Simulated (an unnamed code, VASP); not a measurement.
# Cross-check of YbSe between VASP and the unnamed code, part 2 of 2

Wanted: the spread between two codes on one cell, functional and k mesh. The cell is taken from a series of runs on this material, whose earlier steps may have relaxed, scaled, displaced or heated it; both programs get it as it stands.

VASP 6.6.1 and the unnamed code.

So far: The structure; VASP: single point, HSE06.

### Step 3. The unnamed code: single point, HSE06

Level of this step: the unnamed code beside VASP: Kohn-Sham DFT, plane waves, HSE06 (unnamed code).

The unnamed code runs on its default PAW (the set named soft_2) files.

The same cell, functional, mesh and smearing now go to the unnamed code, which takes its cutoff from its data sets.

Input file input.yaml:

```yaml
crystal:
  lattice:
    - [0.0, 2.9335, 2.9335]
    - [2.9335, 0.0, 2.9335]
    - [2.9335, 2.9335, 0.0]
  atoms:
    - { symbol: Yb, position: [0.0, 0.0, 0.0] }
    - { symbol: Se, position: [0.5, 0.5, 0.5] }
kpoints:
  mp_grid: { grid: [6, 6, 6] }
  band_path:
    path:
      - [0.0, 0.0, 0.0]
      - [0.5, 0.0, 0.5]
      - [0.625, 0.25, 0.625]
      - [0.375, 0.375, 0.75]
      - [0.5, 0.5, 0.5]
      - [0.5, 0.25, 0.75]
    npoints: 1
hamiltonian:
  xc: hse06
scf:
  occupations: { method: gaussian, width: 0.1 }
  n_extra_bands: 5
output:
  eigenvalues: true
  populations: true
```

Started as:

```console
$ dft run input.yaml --threads 4 --pin off --max-ram 16384MiB --backend cpu --events-out ev --progress --plain --runs-dir out
```

Numbers of over 12 decimals in the logs are rounded to 6 here.

Log:

```text
Yb: projections on atomic orbitals take those of the free atom [Kr 4d10] 4f14 5s2 5p6 5d0 6s2, of charge +0.00 (hamiltonian.pseudopotentials.projection_atoms); the dataset's partial waves leave at most 1.5e-4 of an orbital's norm unspanned inside its sphere
scf.n_extra_bands = 5 over 20 filled bands (N_el = 40.0): the run solves 25 bands
Engine: dft, aarch64-unknown-linux-gnu
Pseudopotentials: kind: paw
Pseudopotential: Yb, paw, valence charge 24, recommended cutoff 420 eV (normal), Yb.paw
Pseudopotential: Se, paw, valence charge 16, recommended cutoff 420 eV (normal), Se.paw
Functional definition: HSE06
  parameter a = 0.25
  parameter omega = 0.11/bohr
  exchange = pbe_x - a*pbe_x_sr(omega) + a*exact_x_sr(omega)
  correlation = pbe_c
Crystal: 2 atoms, lattice volume = 50.488 Å³
Basis set: ecut = 420 eV, 965 PW (Γ)
Bands: 25, of which v1, the nominal top of the filled ones, is band 20 counted from 1 (19 counted from 0)
Symmetry: 48 space group operations
Space group: Fm-3m (ITA 225), of the structure as read, at distance tolerance 3.7e-5 Å
k-points: 16 of 216
Non-local potential: Yb, projectors of the file, l = 0: 3, l = 1: 2, l = 2: 2, l = 3: 3
Non-local potential: Se, projectors of the file, l = 0: 2, l = 1: 2, l = 2: 3, l = 3: 1
PAW form: soft (Blöchl's): semilocal exchange-correlation on the pseudo side does not see the compensation charge
PAW frozen core: Yb, regenerated for the run's functional, and the local potential with it (the file was generated under x = pbe(κ = 0.804, μ = 0.219515), c = pbe(β = 0.066725))
PAW frozen core: Se, regenerated for the run's functional, and the local potential with it (the file was generated under x = pbe(κ = 0.804, μ = 0.219515), c = pbe(β = 0.066725))
PAW one-centre angular grid: Yb, 590 points (default); XC on 64 Gauss nodes
PAW one-centre angular grid: Se, 590 points (default); XC on 64 Gauss nodes
Initial density: superposition of atomic densities (neutral atoms: chi_scale 0, normalization atom), corrected by the library's trained network
Initial wavefunctions: pseudopotential atomic-orbital guess
Functional: x = pbe(κ = 0.804, μ = 0.219515), c = pbe(β = 0.066725), warm-up for x = pbe(κ = 0.804, μ = 0.219515) + 0.25 (exact − pbe) at short range (hse, ω = 0.207870 Å⁻¹), c = pbe(β = 0.066725); HSE06 as pw.x's `hse` composes it (authors' and Libxc's form: `xc: wpbeh`)
SCF iter   1: F=—  HF=-19267.983974 eV  |F-HF|=—  |Δ(HF+E_count)|=         —  Δρ=1.33e-2  dr2=7.85e-2  ethr=1.77e-3  ⟨swp⟩=5.8  Hψ=1600  notcnv=0
preconditioner: auto → none  [insulator: Δε(μ)=0.125 eV  Ē_g=10.822 eV  σ=0.100 eV  W_gap=0.51  n_scr=14 (ndim 8)  ℏωp=27.7 eV  f_vac=0.012  D(μ)=0.59/eV (n_scr^D=0)]
SCF iter   2: F=—  HF=-19268.179548 eV  |F-HF|=—  |Δ(HF+E_count)|=   1.96e-1  Δρ=6.61e-2  dr2=1.90e0  ethr=1.96e-4  ⟨swp⟩=4.7  Hψ=1217  notcnv=0  recentre
preconditioner: auto → Kerker (q_TF=auto, 2.624 Å⁻¹)  [metal: Δε(μ)=0.098 eV  Ē_g=10.323 eV  σ=0.100 eV  W_gap=0.49  n_scr=14 (ndim 8)  ℏωp=27.7 eV  f_vac=0.014  D(μ)=3.52/eV (n_scr^D=50)]
iter 3 solved again at ethr=1.89e-5 eV; its pass at ethr=1.96e-4 eV (dr2=7.55e-3 eV) is discarded
SCF iter   3: F=—  HF=-19267.969185 eV  |F-HF|=—  |Δ(HF+E_count)|=   2.10e-1  Δρ=4.05e-3  dr2=7.57e-3  ethr=1.89e-5  ⟨swp⟩=2.0  Hψ=1926  notcnv=0
SCF iter   4: F=—  HF=-19267.966735 eV  |F-HF|=—  |Δ(HF+E_count)|=   2.45e-3  Δρ=8.21e-4  dr2=2.65e-4  ethr=1.89e-5  ⟨swp⟩=2.1  Hψ=725  notcnv=0
SCF iter   5: F=—  HF=-19267.966577 eV  |F-HF|=—  |Δ(HF+E_count)|=   1.58e-4  Δρ=8.88e-4  dr2=3.16e-4  ethr=6.63e-7  ⟨swp⟩=4.9  Hψ=1036  notcnv=0
SCF iter   6: F=—  HF=-19267.966544 eV  |F-HF|=—  |Δ(HF+E_count)|=   3.27e-5  Δρ=3.43e-4  dr2=4.26e-5  ethr=6.63e-7  ⟨swp⟩=2.0  Hψ=722  notcnv=0
SCF iter   7: F=—  HF=-19267.966544 eV  |F-HF|=—  |Δ(HF+E_count)|=   7.42e-7  Δρ=2.42e-4  dr2=2.51e-5  ethr=1.07e-7  ⟨swp⟩=2.5  Hψ=730  notcnv=0
SCF iter   8: F=—  HF=-19267.966542 eV  |F-HF|=—  |Δ(HF+E_count)|=   1.68e-6  Δρ=2.73e-5  dr2=2.76e-7  ethr=6.29e-8  ⟨swp⟩=3.9  Hψ=857  notcnv=0
SCF iter   9: F=—  HF=-19267.966542 eV  |F-HF|=—  |Δ(HF+E_count)|=   5.90e-8  Δρ=2.88e-5  dr2=3.84e-7  ethr=6.89e-10  ⟨swp⟩=4.6  Hψ=1117  notcnv=0
[...]
SCF 1 converged in 12 iterations: F = -19267.966542 eV  dr2 = 5.38e-10
  greatest PAW one-centre occupation: 1.000 electrons in one spin orbital (limit 2), on the Se atom at site 1 (counted from 0), in its partial waves of l = 2
Initial density: handed on by an earlier stage of this run
Initial wavefunctions: those handed on with the density
Functional: x = pbe(κ = 0.804, μ = 0.219515) + 0.25 (exact − pbe) at short range (hse, ω = 0.207870 Å⁻¹), c = pbe(β = 0.066725); HSE06 as pw.x's `hse` composes it (authors' and Libxc's form: `xc: wpbeh`)
Exchange kernel: α = 0.2500, screened, ω = 0.2079 Å⁻¹, Wigner–Seitz truncation, v(0) = 1046.7603 eV·Å³, q-mesh 6×6×6, nearest image of the exchange supercell L = 24.89 Å, pair-density grid 15×15×15, without the augmentation charges, whose exchange is taken in its separable form by FFT convolution over the k-point mesh (sized by the pseudopotential files, 24×24×24 at the most), smooth part of the exact exchange by density-matrix convolution
Frozen-core exchange: fock
[...]
eigensolver tolerance schedule calibrated: the retry pair's looser diagonalisation under-reported the residual by θ = 0.35 (0.18/decade); ethr = c·dr2/N_el runs at the constant in force after the calibration composes with the one it found (an armed cap, an earlier calibration), c = 3.2e-2
preconditioner: auto → none  [insulator: Δε(μ)=1.961 eV  Ē_g=13.602 eV  σ=0.100 eV  W_gap=1.00  n_scr=14 (ndim 8)  ℏωp=27.7 eV  f_vac=0.012  D(μ)=0.00/eV (n_scr^D=0)]
[...]
SCF iter   9: F=—  HF=-19268.657990 eV  |F-HF|=—  |Δ(HF+E_count)|=   9.98e-4  Δρ=7.95e-4  dr2=3.30e-4  ethr=1.42e-7  ⟨swp⟩=4.3  Hψ=1231  notcnv=0
SCF iter  10: F=—  HF=-19268.657867 eV  |F-HF|=—  |Δ(HF+E_count)|=   1.23e-4  Δρ=2.93e-4  dr2=4.18e-5  ethr=1.42e-7  ⟨swp⟩=4.2  Hψ=1072  notcnv=0
SCF iter  11: F=-19268.657852 eV  HF=-19268.657856 eV  |F-HF|=3.89e-6  |Δ(HF+E_count)|=   1.12e-5  Δρ=8.15e-5  dr2=6.21e-6  ethr=3.05e-8  ⟨swp⟩=4.1  Hψ=1052  notcnv=0
SCF 2 stopped early in 11 iterations: F = -19268.657852 eV  dr2 = 6.21e-6
hybrid outer 1: dexx = +3.658e-2 eV, tail = 5.13e-4 eV
Exchange kernel: α = 0.2500, screened, ω = 0.2079 Å⁻¹, Wigner–Seitz truncation, v(0) = 1046.7603 eV·Å³, q-mesh 6×6×6, nearest image of the exchange supercell L = 24.89 Å, pair-density grid 15×15×15, without the augmentation charges, whose exchange is taken in its separable form by FFT convolution over the k-point mesh (sized by the pseudopotential files, 24×24×24 at the most), smooth part of the exact exchange by density-matrix convolution
Frozen-core exchange: fock
SCF iter   1: F=—  HF=-19268.655838 eV  |F-HF|=—  |Δ(HF+E_count)|=         —  Δρ=2.61e-4  dr2=1.34e-5  ethr=6.41e-6  ⟨swp⟩=3.5  Hψ=876  notcnv=0
preconditioner: auto → none  [insulator: Δε(μ)=1.011 eV  Ē_g=12.632 eV  σ=0.100 eV  W_gap=1.00  n_scr=14 (ndim 8)  ℏωp=27.7 eV  f_vac=0.037  D(μ)=0.00/eV (n_scr^D=0)]
iter 2 solved again at ethr=2.50e-9 eV; its pass at ethr=3.20e-8 eV (dr2=1.00e-6 eV) is discarded
SCF iter   2: F=—  HF=-19268.655841 eV  |F-HF|=—  |Δ(HF+E_count)|=   2.50e-6  Δρ=6.96e-5  dr2=1.61e-6  ethr=2.50e-9  ⟨swp⟩=3.2  Hψ=1934  notcnv=0  defer=2
SCF iter   3: F=—  HF=-19268.655841 eV  |F-HF|=—  |Δ(HF+E_count)|=   6.90e-8  Δρ=1.46e-5  dr2=6.45e-7  ethr=2.50e-9  ⟨swp⟩=2.9  Hψ=776  notcnv=0
SCF iter   4: F=-19268.655845 eV  HF=-19268.655845 eV  |F-HF|=3.80e-8  |Δ(HF+E_count)|=   4.04e-6  Δρ=1.14e-5  dr2=5.83e-8  ethr=2.09e-10  ⟨swp⟩=5.0  Hψ=1459  notcnv=0
SCF 3 converged in 4 iterations: F = -19268.655845 eV  dr2 = 5.83e-8
hybrid outer 2: dexx = +4.840e-6 eV, tail = 1.72e-6 eV, Δε = 1.61e-2 eV (about 1.58e-3 eV left of the loop's levels)
Exchange kernel: α = 0.2500, screened, ω = 0.2079 Å⁻¹, Wigner–Seitz truncation, v(0) = 1046.7603 eV·Å³, q-mesh 6×6×6, nearest image of the exchange supercell L = 24.89 Å, pair-density grid 15×15×15, without the augmentation charges, whose exchange is taken in its separable form by FFT convolution over the k-point mesh (sized by the pseudopotential files, 24×24×24 at the most), smooth part of the exact exchange by density-matrix convolution
Frozen-core exchange: fock
SCF iter   1: F=—  HF=-19268.655845 eV  |F-HF|=—  |Δ(HF+E_count)|=         —  Δρ=1.35e-5  dr2=7.18e-8  ethr=2.16e-8  ⟨swp⟩=4.5  Hψ=860  notcnv=0
preconditioner: auto → none  [insulator: Δε(μ)=1.015 eV  Ē_g=12.635 eV  σ=0.100 eV  W_gap=1.00  n_scr=14 (ndim 8)  ℏωp=27.7 eV  f_vac=0.037  D(μ)=0.00/eV (n_scr^D=0)]
SCF iter   2: F=-19268.655845 eV  HF=-19268.655845 eV  |F-HF|=1.65e-8  |Δ(HF+E_count)|=   1.87e-8  Δρ=5.63e-6  dr2=9.61e-9  ethr=1.79e-10  ⟨swp⟩=3.6  Hψ=857  notcnv=0
SCF 4 converged in 2 iterations: F = -19268.655845 eV  dr2 = 9.61e-9
hybrid outer 3: dexx = +3.812e-9 eV, tail = 4.06e-8 eV, Δε = 4.26e-4 eV (about 2.72e-4 eV left of the loop's levels)
NSCF: frozen V_eff on 6 k-points
hybrid SCF converged: 3 outer / 17 inner (+12 warm-up), last move |dexx| = 3.81e-9 eV, tail = 4.06e-8 eV
Stability not checked: this state was not tested for a lower state beside it, because the functional holds exact exchange (a hybrid, or Hartree-Fock), whose exchange loop this test does not read (fock_operator; see scf.lower_state_search)
Free energy (F): -19268.655845 eV
Frozen-core exchange: fock
Harris-Foulkes:  -19268.655845 eV  (|F-HF|=1.65e-8)
Internal energy: -19268.655845 eV  (E = F + TS)
E sigma→0 (E₀):  -19268.655845 eV
Fermi energy:    11.971000 eV
--- Per-component energies (eV) ---
  E_band       = -357.280443
  E_kinetic    = 468.961235
  E_local      = -8204.398427  (includes V_loc(G=0)·N_el)
  E_nonlocal   = -41.663770
  E_hartree    = 3747.766060
  E_xc         = -214.277925
  E_vxc        = -239.905147  (∫ρ·V_xc dr)
  E_exx        = -166.600851  (= α·E_x^exact, valence–valence)
  E_paw        = -9150.917075  (= ΣΔE_a)
  E_vpaw       = 497.404879  (= ΣTr[D̂ρ^β])
  E_aug_tail   = -0.000589  (compensation charges beyond the density's cutoff)
  E_ewald      = -5708.218885
  E_core_change = 0.694381  (= ΣΔE_core)
  E_smearing   = -0.000000  (= −TS)
  E_closure    = 0.000000  (closes the sum)
  Σ components = -19268.655845   (vs F -19268.655845, Δ=3.64e-12)
--- Band table (eV; the first three rows and the last of 16) ---
  k-point 0: bands = [... 16 lower, 10.9975, 11.4632, 11.4632, 11.4632, 13.8827, 14.8273, 14.8273, 14.8273, ... 1 higher]
  k-point 1: bands = [... 16 lower, 10.9980, 11.1545, 11.2340, 11.2340, 14.5465, 15.3737, 15.3737, 15.8359, ... 1 higher]
  k-point 2: bands = [... 16 lower, 10.9988, 11.0142, 11.0304, 11.0304, 14.9865, 16.7243, 16.7243, 17.9327, ... 1 higher]
  k-point 15: bands = [... 16 lower, 10.9773, 10.9837, 10.9863, 11.0646, 14.2103, 16.3123, 17.3446, 18.5484, ... 1 higher]
--- Löwdin populations: 2 sites ---
  site symbol       q [e]
     0     Yb     23.7697
     1     Se     16.1988
  spilling = 0.000788 (of n_electrons = 40.000000)
```

Run time: 46 s. Hardware: 4 threads of Arm Neoverse V1, shared host; peak memory 2 GiB.

### Step 4. Comparison

Known differences besides the potentials themselves: exact exchange at q = 0 is treated differently, which shows on coarse meshes; VASP keeps PBE cores, the unnamed code makes them for the functional; the data sets hold 40 valence electrons in the unnamed code (on its default PAW (the set named soft_2) files) and 30 in VASP; the cutoff is 420 eV in the unnamed code and 450 eV in VASP; VASP takes a coarser grid for exact exchange (PRECFOCK = Fast). Total energies have different zeros and are not compared.

Compared:

```
              quantity  unnamed  VASP  difference
gap on the k mesh (eV)   1.016  0.858      +0.157
```

A gap on the mesh is an upper bound, since the band edges may lie between its points.

### Step 5. What came out

| Item | Value |
| --- | --- |
| difference in gap on the k mesh (single point, HSE06) | 0.16 eV |

The difference in gap on the k mesh is 0.16 eV (single point, HSE06), beyond the 0.08 eV picked in this series as the mark of a large difference. The data sets hold unlike numbers of valence electrons (40 in the unnamed code and 30 in VASP), so part of the differences may come from the potentials. What causes the difference of the single point, HSE06 pair stays open here. How closely two codes agree says nothing of how well the functional describes the real material.

[Lines on the potential files, build, host, timing and source positions are cut from VASP's logs without a mark.]

[Logs are printed without paths, hosts, clocks, repeated set-up lines and the standing remarks that a program may print on its own settings, such as how far it seeks lower states.]

[Hosts, paths, dates, database ids (printed as entryN), source tags and the programs' standing remarks are cut or masked in the printed files.]

[VASP runs that did not converge can be left out without a line of their own.]
